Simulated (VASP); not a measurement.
# Mn3Re (Fm-3m) in VASP: single point with PBEsol

Aim: the single point of Mn3Re with PBEsol.

Program: VASP 6.6.1. These are calculated values, not measurements. Logs are shortened: lines on timing, memory, paths and dates and some standing lists are left out, and cuts for length are marked.

### 1 The cell of the first run

It takes space group Fm-3m (No. 225, cubic). The conventional cell has a = 5.822 Å, b = 5.822 Å, c = 5.822 Å, α = 90.00°, β = 90.00°, γ = 90.00°. Within 3.3 Å of Mn (site symmetry -43m) lie 10 Mn at 2.52 to 2.91 Å and 4 Re at 2.52 Å. Within 3.3 Å of Mn (site symmetry m-3m) lie 8 Mn at 2.52 Å and 6 Re at 2.91 Å. Within 3.3 Å of Re (site symmetry m-3m) lie 14 Mn at 2.52 to 2.91 Å.

### 2 Single point, PBEsol, collinear spin, ferromagnetic start

INCAR reads:

```
SYSTEM = Mn3Re
PREC = Accurate
ENCUT = 520
EDIFF = 1E-7
ISMEAR = 0
SIGMA = 0.1
LREAL = .FALSE.
LASPH = .TRUE.
NELM = 150
ALGO = Fast
ISIF = 2
LWAVE = .FALSE.
LCHARG = .FALSE.
ISPIN = 2
MAGMOM = 0.5 0.5 0.5 0
LORBIT = 11
LMAXMIX = 4
GGA = PS
NBANDS = 35
```

KPOINTS reads:

```
Automatic mesh
0
G
  12 12 12
  0 0 0
```

POSCAR reads:

```
Mn3Re
1.0
    0.0000000000      2.9109220000      2.9109220000
    2.9109220000      0.0000000000      2.9109220000
    2.9109220000      2.9109220000      0.0000000000
Mn Re
3 1
Direct
    0.2500000000      0.2500000000      0.2500000000
    0.7500000000      0.7500000000      0.7500000000
    0.5000000000      0.5000000000      0.5000000000
    0.0000000000      0.0000000000      0.0000000000
```

Potentials or basis: VASP PAW PBE potentials, release 64 (Mn_pv, Re).

Started as:

```
$ cat potpaw_PBE.64/Mn_pv/POTCAR potpaw_PBE.64/Re/POTCAR > POTCAR
$ mpirun -np 1 vasp_std > vasp.out
```

OUTCAR:

```text
SYSTEM = Mn3Re
   PREC = Accurate
   ENCUT = 520
   EDIFF = 1E-7
   ISMEAR = 0
   LREAL = .FALSE.
   LASPH = .TRUE.
   NELM = 150
   ISIF = 2
   ISPIN = 2
   LORBIT = 11
   GGA = PS

 ion  position               nearest neighbor table
   1  0.250  0.250  0.250-   4 2.52   4 2.52   4 2.52   3 2.52   4 2.52   3 2.52   3 2.52   3 2.52
                             2 2.91   2 2.91   2 2.91   2 2.91   2 2.91   2 2.91
   2  0.750  0.750  0.750-   3 2.52   3 2.52   3 2.52   3 2.52   4 2.52   4 2.52   4 2.52   4 2.52
                             1 2.91   1 2.91   1 2.91   1 2.91   1 2.91   1 2.91
   3  0.500  0.500  0.500-   1 2.52   1 2.52   1 2.52   1 2.52   2 2.52   2 2.52   2 2.52   2 2.52
                             4 2.91   4 2.91   4 2.91   4 2.91   4 2.91   4 2.91
   4  0.000  0.000  0.000-   2 2.52   2 2.52   2 2.52   1 2.52   2 2.52   1 2.52   1 2.52   1 2.52
                             3 2.91   3 2.91   3 2.91   3 2.91   3 2.91   3 2.91

  LATTYP: Found a face centered cubic cell.
 ALAT       =     5.8218440000

  Lattice vectors:

 A1 = (   0.0000000000,   2.9109220000,   2.9109220000)
 A2 = (   2.9109220000,   0.0000000000,   2.9109220000)
 A3 = (   2.9109220000,   2.9109220000,   0.0000000000)

Analysis of symmetry for initial positions (statically):
=====================================================================
 Subroutine PRICEL returns:
 Original cell was already a primitive cell.

 Routine SETGRP: Setting up the symmetry group for a
 face centered cubic supercell.

 Subroutine GETGRP returns: Found 48 space group operations
 (whereof 48 operations were pure point group operations)
 out of a pool of 48 trial point group operations.

The static configuration has the point symmetry O_h .

Analysis of symmetry for dynamics (positions and initial velocities):
=====================================================================
 Subroutine PRICEL returns:
 Original cell was already a primitive cell.

 Routine SETGRP: Setting up the symmetry group for a
 face centered cubic supercell.

 Subroutine GETGRP returns: Found 48 space group operations
 (whereof 48 operations were pure point group operations)
 out of a pool of 48 trial point group operations.

The dynamic configuration has the point symmetry O_h .

Analysis of structural, dynamic, and magnetic symmetry:
=====================================================================
 Subroutine PRICEL returns:
 Original cell was already a primitive cell.

 Routine SETGRP: Setting up the symmetry group for a
 face centered cubic supercell.

 Subroutine GETGRP returns: Found 48 space group operations
 (whereof 48 operations were pure point group operations)
 out of a pool of 48 trial point group operations.

The overall configuration has the point symmetry O_h .

 Subroutine INISYM returns: Found 48 space group operations
 (whereof 48 operations are pure point group operations),
 and found     1 'primitive' translations

----------------------------------------------------------------------------------------

                                     Primitive cell

  volume of cell :      49.3312

  direct lattice vectors                    reciprocal lattice vectors
     0.000000000  2.910922000  2.910922000    -0.171766883  0.171766883  0.171766883
     2.910922000  0.000000000  2.910922000     0.171766883 -0.171766883  0.171766883
     2.910922000  2.910922000  0.000000000     0.171766883  0.171766883 -0.171766883

  length of vectors
     4.116665371  4.116665371  4.116665371     0.297508969  0.297508969  0.297508969

  position of ions in fractional coordinates (direct lattice)
     0.250000000  0.250000000  0.250000000
     0.750000000  0.750000000  0.750000000
     0.500000000  0.500000000  0.500000000
     0.000000000  0.000000000  0.000000000

  ion indices of the primitive-cell ions
   primitive index   ion index
                 1           1
                 2           2
                 3           3
                 4           4

----------------------------------------------------------------------------------------

 KPOINTS: Automatic mesh

Automatic generation of k-mesh.
 Grid dimensions read from file:
 generate k-points for:   12   12   12

 Generating k-lattice:

  Cartesian coordinates                     Fractional coordinates (reciprocal lattice)
    -0.014313907  0.014313907  0.014313907     0.083333333  0.000000000  0.000000000
     0.014313907 -0.014313907  0.014313907     0.000000000  0.083333333  0.000000000
     0.014313907  0.014313907 -0.014313907     0.000000000  0.000000000  0.083333333

  Length of vectors
     0.024792414  0.024792414  0.024792414

  Shift w.r.t. Gamma in fractional coordinates (k-lattice)
     0.000000000  0.000000000  0.000000000

 Subroutine IBZKPT returns following result:
 ===========================================

 Found     72 irreducible k-points:

 Following reciprocal coordinates:
            Coordinates               Weight
  0.000000  0.000000  0.000000      1.000000
  0.083333  0.000000  0.000000      8.000000
  0.166667  0.000000  0.000000      8.000000
  0.250000  0.000000  0.000000      8.000000
  0.333333  0.000000  0.000000      8.000000
  0.416667  0.000000  0.000000      8.000000
[... 16 lines left out ...]
  0.500000  0.166667  0.000000     24.000000
 -0.416667  0.166667  0.000000     24.000000
 [... further k-points ...]
   k-points           NKPTS =     72   k-points in BZ     NKDIM =     72   number of bands    NBANDS=     35
   number of dos      NEDOS =    301   number of ions     NIONS =      4
   total plane-waves  NPLWV =  32768
   dimension x,y,z NGX =    32 NGY =   32 NGZ =   32
   dimension x,y,z NGXF=    64 NGYF=   64 NGZF=   64
   ions per type =               3   1
   NGX,Y,Z   is equivalent  to a cutoff of  12.92, 12.92, 12.92 a.u.
   NGXF,Y,Z  is equivalent  to a cutoff of  25.85, 25.85, 25.85 a.u.
 SYSTEM =  Mn3Re
   PREC   = accura    normal or accurate (medium, high low for compatibility)
   ISTART =      0    job   : 0-new  1-cont  2-samecut
   ICHARG =      2    charge: 1-file 2-atom 10-const
   ISPIN  =      2    spin polarized calculation?
   LNONCOLLINEAR =      F non collinear calculations
   LSORBIT =      F    spin-orbit coupling
   LASPH  =      T    aspherical Exc in radial PAW
   ENCUT  =  520.0 eV  38.22 Ry    6.18 a.u.   7.65  7.65  7.65*2*pi/ulx,y,z
   NELM   =    150;   NELMIN=  2; NELMDL= -5     # of ELM steps
   EDIFF  = 0.1E-06   stopping-criterion for ELM
   LREAL  =      F    real-space projection
   EDIFFG = 0.1E-05   stopping-criterion for IOM
   NSW    =      0    number of steps for IOM
   IBRION =     -1    ionic relax: 0-MD 1-quasi-New 2-CG
   NFREE  =      0    steps in history (QN), initial steepest desc. (CG)
   ISIF   =      2    stress and relaxation
   ISYM   =      2    0-nonsym 1-usesym 2-fastsym
   POTIM  = 0.5000    time-step for ionic-motion
   TEBEG  =    0.0;   TEEND  =   0.0 temperature during run
   PSTRESS=    0.0 pullay stress
   NELECT =      46.0000    total number of electrons
   NUPDOWN=      -1.0000    fix difference up-down
   EMIN   =  10.00;   EMAX   =-10.00  energy-range for DOS
   EFERMI =   0.00;   METHOD = LEGACY
   ISMEAR =     0;   SIGMA  =   0.10  broadening in eV -4-tet -1-fermi 0-gaus
   EFERMI_NEDOS =   21; number of points for ismear=-14 and -15
   IALGO  =     68    algorithm
   IMIX   =      4    mixing-type and parameters
     AMIX     =   0.40;   BMIX     =  1.00
     AMIX_MAG =   1.60;   BMIX_MAG =  1.00
  volume/ion in A,a.u.               =      12.33        83.23
  Fermi-wavevector in a.u.,A,eV,Ry     =   1.599387  3.022403 34.804227  2.558039
  Thomas-Fermi vector in A             =   2.696688
   LORBIT       =     11    0 simple, 1 ext, 2 COOP (PROOUT), +10 PAW based schemes
   GGA     = PS    functional components
   LHFCALC =     F    Hartree Fock is set to
   AEXX    =    0.0000 exact exchange contribution
   IVDW    =     0    specifies the selected vdW correction
   LEPSILON=     F    determine dielectric tensor
   LRPA    =     F    only Hartree local field effects (RPA)
 spin polarized calculation
 RMM-DIIS sequential band-by-band and
 Gauss-broadening in eV      SIGMA  =   0.10
  energy-cutoff  :      520.00
  volume of cell :       49.33
 maximum number of plane-waves:      1363
   NGX = 15   NGY = 15   NGZ = 15

 number of electron      46.0000035 magnetization       3.7774603

 Free energy of the ion-electron system (eV)
  ---------------------------------------------------
  ext. energy  EPLUGINS =         0.00000000
  ---------------------------------------------------
  free energy    TOTEN  =       -42.16878552 eV

  energy without entropy =      -42.14847316  energy(sigma->0) =      -42.15862934

 E-fermi :   9.1882     XC(G=0): -13.7578

 val. band max:        9.1861572645   @ k =   0.4167   0.4167   0.0000
 cond. band min:       9.1943498386   @ k =   0.5000   0.3333   0.0000
 fundamental gap:      0.0081925741
 Fermi energy:         9.1882125636

 spin component 1

 k-point     1 :       0.0000    0.0000    0.0000
  band No.  band energies     occupation
      1     -39.8226      1.00000
      2     -39.8226      1.00000
      3     -39.8226      1.00000
      4     -39.0540      1.00000
      5     -39.0540      1.00000
      6     -39.0540      1.00000
[... 27 lines left out ...]
     34      18.8791      0.00000
     35      19.4143      0.00000
[... 843 lines left out ...]
      5     -39.0217      1.00000
      6     -39.0103      1.00000
[... 27 lines left out ...]
     34      18.1078      0.00000
     35      20.2448      0.00000

 [... further k-points ...]

 spin component 2

 k-point     1 :       0.0000    0.0000    0.0000
  band No.  band energies     occupation
      1     -38.3877      1.00000
      2     -38.3877      1.00000
      3     -38.3876      1.00000
      4     -38.3262      1.00000
      5     -38.3262      1.00000
      6     -38.3262      1.00000
[... 27 lines left out ...]
     34      19.0919      0.00000
     35      19.5440      0.00000
[... 843 lines left out ...]
      5     -38.3400      1.00000
      6     -38.3216      1.00000
[... 27 lines left out ...]
     34      18.7333      0.00000
     35      20.6805      0.00000

 [... further k-points ...]
[... 5 lines left out ...]
  --------------------------------------------------------------------------------------
  -------------------------------------------------------------------------------------
  Total       -3.4785662     -3.4785662     -3.4785662      0.0000000     -0.0000000      0.0000000
  in kB     -112.9767708   -112.9767708   -112.9767708      0.0000000     -0.0000000      0.0000000
  external PRESSURE =    -112.9767708 kB  Pullay stress =       0.0000000 kB

 VOLUME and BASIS-vectors are now :
 -----------------------------------------------------------------------------
  energy-cutoff  :      520.00
  volume of cell :       49.33
      direct lattice vectors                 reciprocal lattice vectors
     0.000000000  2.910922000  2.910922000    -0.171766883  0.171766883  0.171766883
     2.910922000  0.000000000  2.910922000     0.171766883 -0.171766883  0.171766883
     2.910922000  2.910922000  0.000000000     0.171766883  0.171766883 -0.171766883

 POSITION                                       TOTAL-FORCE (eV/Angst)
 -----------------------------------------------------------------------------------
      1.45546      1.45546      1.45546         0.000000      0.000000      0.000000
      4.36638      4.36638      4.36638        -0.000000     -0.000000     -0.000000
      2.91092      2.91092      2.91092         0.000000     -0.000000      0.000000
      0.00000      0.00000      0.00000        -0.000000     -0.000000      0.000000
 -----------------------------------------------------------------------------------
    total drift:                               -0.000000     -0.000000      0.000000

  FREE ENERGIE OF THE ION-ELECTRON SYSTEM (eV)
  ---------------------------------------------------
  free  energy   TOTEN  =       -42.1687855221 eV

  energy  without entropy=      -42.1484731574  energy(sigma->0) =      -42.15862934

 total charge

# of ion       s       p       d       tot
------------------------------------------
    1        0.391   6.383   5.158  11.932
    2        0.391   6.383   5.158  11.932
    3        0.367   6.356   5.064  11.786
    4        0.671   0.664   4.755   6.089
--------------------------------------------------
tot          1.819  19.786  20.134  41.739

 magnetization (x)

# of ion       s       p       d       tot
------------------------------------------
    1       -0.006  -0.004   0.603   0.593
    2       -0.006  -0.004   0.603   0.593
    3        0.014   0.016   2.580   2.610
    4       -0.008  -0.035  -0.046  -0.090
--------------------------------------------------
tot         -0.006  -0.027   3.739   3.706
```

Wall time 5 min (1 thread of AMD EPYC 7R13 (Zen 3), shared host); peak memory 0.3 GiB.

What came out:

- Free energy: -42.1688 eV
- Pressure: -11.3 GPa
- Net moment: 3.78 μB per cell
- Site moments: Mn +0.59, +2.61 (each value once); Re -0.09 μB
- Valence electrons inside the program's atomic spheres: Mn 11.93, 11.79 (each value once); Re 6.09

Levels at points of the mesh, in eV from the Fermi level:
Spin up:
| k point | band 21 | band 22 | band 23 | band 24 | band 25 | band 26 | band 27 | band 28 | band 29 | band 30 |
| --- | --- | --- | --- | --- | --- | --- | --- | --- | --- | --- |
| (0.00, 0.00, 0.00) | -1.82 | -0.43 | -0.43 | 0.24 | 0.24 | 1.53 | 1.53 | 1.53 | 1.59 | 1.59 |
| (0.50, 0.00, 0.00) | -2.72 | -0.37 | -0.37 | 0.11 | 0.11 | 0.57 | 0.57 | 0.69 | 1.42 | 1.42 |
| (0.50, 0.50, 0.00) | -1.10 | -0.57 | -0.28 | -0.26 | 0.19 | 0.43 | 0.52 | 0.52 | 0.86 | 1.09 |
Spin down:
| k point | band 19 | band 20 | band 21 | band 22 | band 23 | band 24 |
| --- | --- | --- | --- | --- | --- | --- |
| (0.00, 0.00, 0.00) | -0.78 | -0.78 | -0.78 | 1.10 | 1.10 | 1.28 |
| (0.50, 0.00, 0.00) | -1.70 | -1.57 | -1.57 | 1.15 | 1.15 | 1.39 |
| (0.50, 0.50, 0.00) | -0.68 | -0.07 | -0.07 | 0.19 | 0.70 | 0.70 |

Caveat: the cell stands under tension; the PAW data sets were made with another functional, which shifts forces and pressure a little; spin-orbit coupling is left out, which moves the levels of the heavy elements.
